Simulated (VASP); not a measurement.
# CaC2 (R-3m) in VASP: single point with PBEsol

Aim: the single point of CaC2 with PBEsol.

Everything below comes from runs of VASP 6.6.1. Logs are shortened: lines on timing, memory, paths and dates and some standing lists are left out, and cuts for length are marked.

### Step 1. The cell of the first run

It takes space group R-3m (No. 166, trigonal). Conventional cell: a = 3.824 Å, b = 3.824 Å, c = 11.685 Å, α = 90.00°, β = 90.00°, γ = 120.00°. Within 3.4 Å of Ca (site symmetry -3m) lie 12 C at 2.57 to 3.39 Å. C (site symmetry 3m) has 1 C at 1.25 Å within 1.7 Å.

### Step 2. Single point, PBEsol

Input file INCAR:

```
SYSTEM = CaC2
PREC     = Accurate       ! precision mode
ENCUT    = 1300           ! plane-wave cutoff, eV
EDIFF    = 1E-6           ! SCF threshold, eV
ISMEAR   = 0              ! smearing method
SIGMA    = 0.01           ! smearing width, eV
LREAL    = .FALSE.        ! projectors in reciprocal space
LASPH    = .TRUE.         ! aspherical terms in the spheres
NELM     = 120            ! most SCF steps
ALGO     = Normal         ! electronic algorithm
ISIF     = 2              ! what is computed and relaxed
LWAVE    = .FALSE.        ! write WAVECAR
LCHARG   = .FALSE.        ! write CHGCAR
GGA      = PS             ! functional
NBANDS   = 16             ! bands
GGA_COMPAT= .FALSE.
```

Input file KPOINTS:

```
regular mesh
0
G
  9 9 9
  0 0 0
```

Input file POSCAR:

```
CaC2
1.0
    1.9120563044      1.1039262220      3.8949386446
   -1.9120563044      1.1039262220      3.8949386446
    0.0000000000     -2.2078524441      3.8949386446
Ca C
1 2
Direct
    0.0000000000      0.0000000000      0.0000000000
    0.5536105336      0.5536105336      0.5536105336
    0.4463894664      0.4463894664      0.4463894664
```

Potentials or basis: VASP PAW PBE potentials, release 64 (Ca_sv, C_h).

Run with:

```sh
> cat potpaw_PBE.64/Ca_sv/POTCAR potpaw_PBE.64/C_h/POTCAR > POTCAR
> mpirun -np 1 vasp_std > vasp.out
```

OUTCAR:

```text
SYSTEM = CaC2
   PREC = Accurate
   ENCUT = 1300
   EDIFF = 1E-6
   ISMEAR = 0
   LREAL = .FALSE.
   LASPH = .TRUE.
   NELM = 120
   ISIF = 2
   GGA = PS

 ion  position               nearest neighbor table
   1  0.000  0.000  0.000-
   2  0.554  0.554  0.554-   3 1.25
   3  0.446  0.446  0.446-   2 1.25

  LATTYP: Found a trigonal (rhomboedric) cell.
 ALAT       =     4.4771820892
 COS(alpha) =     0.6352277149

  Lattice vectors:

 A1 = (   1.9120563044,   1.1039262220,   3.8949386446)
 A2 = (  -1.9120563044,   1.1039262220,   3.8949386446)
 A3 = (   0.0000000000,  -2.2078524441,   3.8949386446)

Analysis of symmetry for initial positions (statically):
=====================================================================
 Subroutine PRICEL returns:
 Original cell was already a primitive cell.

 Routine SETGRP: Setting up the symmetry group for a
 trigonal (rhombohedral) supercell.

 Subroutine GETGRP returns: Found 12 space group operations
 (whereof 12 operations were pure point group operations)
 out of a pool of 12 trial point group operations.

The static configuration has the point symmetry D_3d.

Analysis of symmetry for dynamics (positions and initial velocities):
=====================================================================
 Subroutine PRICEL returns:
 Original cell was already a primitive cell.

 Routine SETGRP: Setting up the symmetry group for a
 trigonal (rhombohedral) supercell.

 Subroutine GETGRP returns: Found 12 space group operations
 (whereof 12 operations were pure point group operations)
 out of a pool of 12 trial point group operations.

The dynamic configuration has the point symmetry D_3d.

 Subroutine INISYM returns: Found 12 space group operations
 (whereof 12 operations are pure point group operations),
 and found     1 'primitive' translations

----------------------------------------------------------------------------------------

                                     Primitive cell

  volume of cell :      49.3279

  direct lattice vectors                    reciprocal lattice vectors
     1.912056304  1.103926222  3.894938645     0.261498576  0.150976273  0.085581151
    -1.912056304  1.103926222  3.894938645    -0.261498576  0.150976273  0.085581151
     0.000000000 -2.207852444  3.894938645     0.000000000 -0.301952546  0.085581151

  length of vectors
     4.477182089  4.477182089  4.477182089     0.313846258  0.313846258  0.313846258

  position of ions in fractional coordinates (direct lattice)
     0.000000000  0.000000000  0.000000000
     0.553610534  0.553610534  0.553610534
     0.446389466  0.446389466  0.446389466

  ion indices of the primitive-cell ions
   primitive index   ion index
                 1           1
                 2           2
                 3           3

----------------------------------------------------------------------------------------

 KPOINTS: regular mesh

Automatic generation of k-mesh.
 Grid dimensions read from file:
 generate k-points for:    9    9    9

 Generating k-lattice:

  Cartesian coordinates                     Fractional coordinates (reciprocal lattice)
     0.029055397  0.016775141  0.009509017     0.111111111 -0.000000000  0.000000000
    -0.029055397  0.016775141  0.009509017    -0.000000000  0.111111111  0.000000000
     0.000000000 -0.033550283  0.009509017     0.000000000  0.000000000  0.111111111

  Length of vectors
     0.034871806  0.034871806  0.034871806

  Shift w.r.t. Gamma in fractional coordinates (k-lattice)
     0.000000000  0.000000000  0.000000000

 Subroutine IBZKPT returns following result:
 ===========================================

 Found     85 irreducible k-points:

 Following reciprocal coordinates:
            Coordinates               Weight
  0.000000  0.000000  0.000000      1.000000
  0.111111 -0.000000  0.000000      6.000000
  0.222222 -0.000000  0.000000      6.000000
  0.333333 -0.000000  0.000000      6.000000
  0.444444 -0.000000  0.000000      6.000000
  0.111111  0.111111  0.000000      6.000000
[... 16 lines left out ...]
 -0.333333  0.333333  0.000000      6.000000
  0.444444  0.444444  0.000000      6.000000
 [... further k-points ...]
   k-points           NKPTS =     85   k-points in BZ     NKDIM =     85   number of bands    NBANDS=     16
   number of dos      NEDOS =    301   number of ions     NIONS =      3
   total plane-waves  NPLWV = 157464
   dimension x,y,z NGX =    54 NGY =   54 NGZ =   54
   dimension x,y,z NGXF=   108 NGYF=  108 NGZF=  108
   ions per type =               1   2
   NGX,Y,Z   is equivalent  to a cutoff of  20.05, 20.05, 20.05 a.u.
   NGXF,Y,Z  is equivalent  to a cutoff of  40.10, 40.10, 40.10 a.u.
 SYSTEM =  CaC2
   PREC   = accura    normal or accurate (medium, high low for compatibility)
   ISTART =      0    job   : 0-new  1-cont  2-samecut
   ICHARG =      2    charge: 1-file 2-atom 10-const
   ISPIN  =      1    spin polarized calculation?
   LNONCOLLINEAR =      F non collinear calculations
   LSORBIT =      F    spin-orbit coupling
   LASPH  =      T    aspherical Exc in radial PAW
   ENCUT  = 1300.0 eV  95.55 Ry    9.77 a.u.  13.16 13.16 13.16*2*pi/ulx,y,z
   NELM   =    120;   NELMIN=  2; NELMDL= -5     # of ELM steps
   EDIFF  = 0.1E-05   stopping-criterion for ELM
   LREAL  =      F    real-space projection
   EDIFFG = 0.1E-04   stopping-criterion for IOM
   NSW    =      0    number of steps for IOM
   IBRION =     -1    ionic relax: 0-MD 1-quasi-New 2-CG
   NFREE  =      0    steps in history (QN), initial steepest desc. (CG)
   ISIF   =      2    stress and relaxation
   ISYM   =      2    0-nonsym 1-usesym 2-fastsym
   POTIM  = 0.5000    time-step for ionic-motion
   TEBEG  =    0.0;   TEEND  =   0.0 temperature during run
   PSTRESS=    0.0 pullay stress
   NELECT =      18.0000    total number of electrons
   NUPDOWN=      -1.0000    fix difference up-down
   EMIN   =  10.00;   EMAX   =-10.00  energy-range for DOS
   EFERMI =   0.00;   METHOD = LEGACY
   ISMEAR =     0;   SIGMA  =   0.01  broadening in eV -4-tet -1-fermi 0-gaus
   EFERMI_NEDOS =   21; number of points for ismear=-14 and -15
   IALGO  =     38    algorithm
   IMIX   =      4    mixing-type and parameters
     AMIX     =   0.40;   BMIX     =  1.00
     AMIX_MAG =   1.60;   BMIX_MAG =  1.00
  volume/ion in A,a.u.               =      16.44       110.96
  Fermi-wavevector in a.u.,A,eV,Ry     =   1.169862  2.210719 18.620636  1.368578
  Thomas-Fermi vector in A             =   2.306329
   LORBIT       =      0    0 simple, 1 ext, 2 COOP (PROOUT), +10 PAW based schemes
   GGA     = PS    functional components
   LHFCALC =     F    Hartree Fock is set to
   AEXX    =    0.0000 exact exchange contribution
   IVDW    =     0    specifies the selected vdW correction
   LEPSILON=     F    determine dielectric tensor
   LRPA    =     F    only Hartree local field effects (RPA)
 non-spin polarized calculation
 Gauss-broadening in eV      SIGMA  =   0.01
  energy-cutoff  :     1300.00
  volume of cell :       49.33
 maximum number of plane-waves:      5285
 NGX is ok and might be reduce to    54
   NGX = 27   NGY = 27   NGZ = 27

 number of electron      18.0000000 magnetization

 Free energy of the ion-electron system (eV)
  ---------------------------------------------------
  ext. energy  EPLUGINS =         0.00000000
  ---------------------------------------------------
  free energy    TOTEN  =       -21.07715692 eV

  energy without entropy =      -21.07715692  energy(sigma->0) =      -21.07715692

 E-fermi :   1.5715     XC(G=0):  -9.4352

 val. band max:        1.4595336448   @ k =   0.4444   0.4444   0.4444
 cond. band min:       4.0870817823   @ k =   0.4444   0.4444   0.0000
 fundamental gap:      2.6275481375
 Fermi energy:         1.5715392066

 k-point     1 :       0.0000    0.0000    0.0000
  band No.  band energies     occupation
      1     -37.2725      2.00000
      2     -18.4398      2.00000
      3     -18.2882      2.00000
      4     -18.2882      2.00000
      5     -11.1448      2.00000
      6      -1.4261      2.00000
[... 8 lines left out ...]
     15      10.3459      0.00000
     16      11.6713      0.00000

 k-point     2 :       0.1111   -0.0000    0.0000
  band No.  band energies     occupation
      1     -37.2706      2.00000
      2     -18.4381      2.00000
      3     -18.3133      2.00000
      4     -18.2926      2.00000
      5     -11.0936      2.00000
      6      -1.7024      2.00000
[... 8 lines left out ...]
     15      10.3274      0.00000
     16      11.6472      0.00000

 k-point     3 :       0.2222   -0.0000    0.0000
  band No.  band energies     occupation
      1     -37.2658      2.00000
      2     -18.4353      2.00000
      3     -18.3744      2.00000
      4     -18.3036      2.00000
      5     -10.9631      2.00000
      6      -2.0455      2.00000
[... 8 lines left out ...]
     15      10.1904      0.00000
     16      11.0285      0.00000

 k-point     4 :       0.3333   -0.0000    0.0000
  band No.  band energies     occupation
      1     -37.2604      2.00000
      2     -18.4568      2.00000
      3     -18.4173      2.00000
      4     -18.3161      2.00000
      5     -10.8124      2.00000
      6      -2.3495      2.00000
[... 8 lines left out ...]
     15       9.7253      0.00000
     16      10.0866      0.00000
[... 324 lines left out ...]
 k-point    22 :      -0.4444    0.3333   -0.0000
  band No.  band energies     occupation
      1     -37.2547      2.00000
      2     -18.4512      2.00000
      3     -18.4290      2.00000
      4     -18.3832      2.00000
      5     -10.7682      2.00000
      6      -2.2944      2.00000
[... 8 lines left out ...]
     15      10.0936      0.00000
     16      10.7131      0.00000

 k-point    23 :      -0.3333    0.3333    0.0000
  band No.  band energies     occupation
      1     -37.2540      2.00000
      2     -18.4318      2.00000
      3     -18.4305      2.00000
      4     -18.4109      2.00000
      5     -10.7329      2.00000
      6      -2.2553      2.00000
[... 8 lines left out ...]
     15      10.1207      0.00000
     16      10.3685      0.00000

 k-point    24 :       0.4444    0.4444    0.0000
  band No.  band energies     occupation
      1     -37.2560      2.00000
      2     -18.4707      2.00000
      3     -18.4395      2.00000
      4     -18.3338      2.00000
      5     -10.8264      2.00000
      6      -2.2933      2.00000
[... 8 lines left out ...]
     15      10.2183      0.00000
     16      10.9010      0.00000

 [... further k-points ...]

------------------------ aborting loop because EDIFF is reached ----------------------------------------

  FORCE on cell =-STRESS in cart. coord.  units (eV):
  Direction    XX          YY          ZZ          XY          YZ          ZX
  --------------------------------------------------------------------------------------
  -------------------------------------------------------------------------------------
  Total        0.0750094      0.0750094      0.0877223      0.0000000     -0.0000000     -0.0000000
  in kB        2.4363173      2.4363173      2.8492326      0.0000000     -0.0000000     -0.0000000
  external PRESSURE =       2.5739557 kB  Pullay stress =       0.0000000 kB

 VOLUME and BASIS-vectors are now :
 -----------------------------------------------------------------------------
  energy-cutoff  :     1300.00
  volume of cell :       49.33
      direct lattice vectors                 reciprocal lattice vectors
     1.912056304  1.103926222  3.894938645     0.261498576  0.150976273  0.085581151
    -1.912056304  1.103926222  3.894938645    -0.261498576  0.150976273  0.085581151
     0.000000000 -2.207852444  3.894938645     0.000000000 -0.301952546  0.085581151

 POSITION                                       TOTAL-FORCE (eV/Angst)
 -----------------------------------------------------------------------------------
      0.00000      0.00000      0.00000         0.000000     -0.000000      0.000000
      0.00000     -0.00000      6.46884         0.000000     -0.000000      0.021878
      0.00000     -0.00000      5.21598         0.000000      0.000000     -0.021878
 -----------------------------------------------------------------------------------
    total drift:                                0.000000     -0.000000     -0.000000

  FREE ENERGIE OF THE ION-ELECTRON SYSTEM (eV)
  ---------------------------------------------------
  free  energy   TOTEN  =       -21.0771569225 eV

  energy  without entropy=      -21.0771569225  energy(sigma->0) =      -21.07715692
```

Run time: 5.9 min. Hardware: 1 thread of Intel Xeon Platinum 8259CL at 2.50GHz (Skylake/Cascade Lake), shared host; peak memory 0.57 GiB.

What came out:

| Item | Value |
| --- | --- |
| Free energy | -21.0772 eV |
| Pressure | 0.3 GPa |
| Largest force | 0.022 eV/Å |
| Band gap on the k mesh | 2.63 eV (least direct gap 3.83 eV) |

Forces in eV/Å, atoms in the order of the input:
```
Ca   0.000  0.000  0.000
C    0.000  0.000  0.022
C    0.000  0.000 -0.022
```

Levels at points of the mesh, in eV from the valence-band top:
| k point | band 5 | band 6 | band 7 | band 8 | band 9 | band 10 | band 11 | band 12 | band 13 | band 14 |
| --- | --- | --- | --- | --- | --- | --- | --- | --- | --- | --- |
| (0.00, 0.00, 0.00) | -12.60 | -2.89 | -2.81 | -0.81 | -0.81 | 3.03 | 3.03 | 4.30 | 5.64 | 5.64 |

Caveat: the PAW data sets were made with another functional, which shifts forces and pressure a little. A k mesh can miss the band edges.
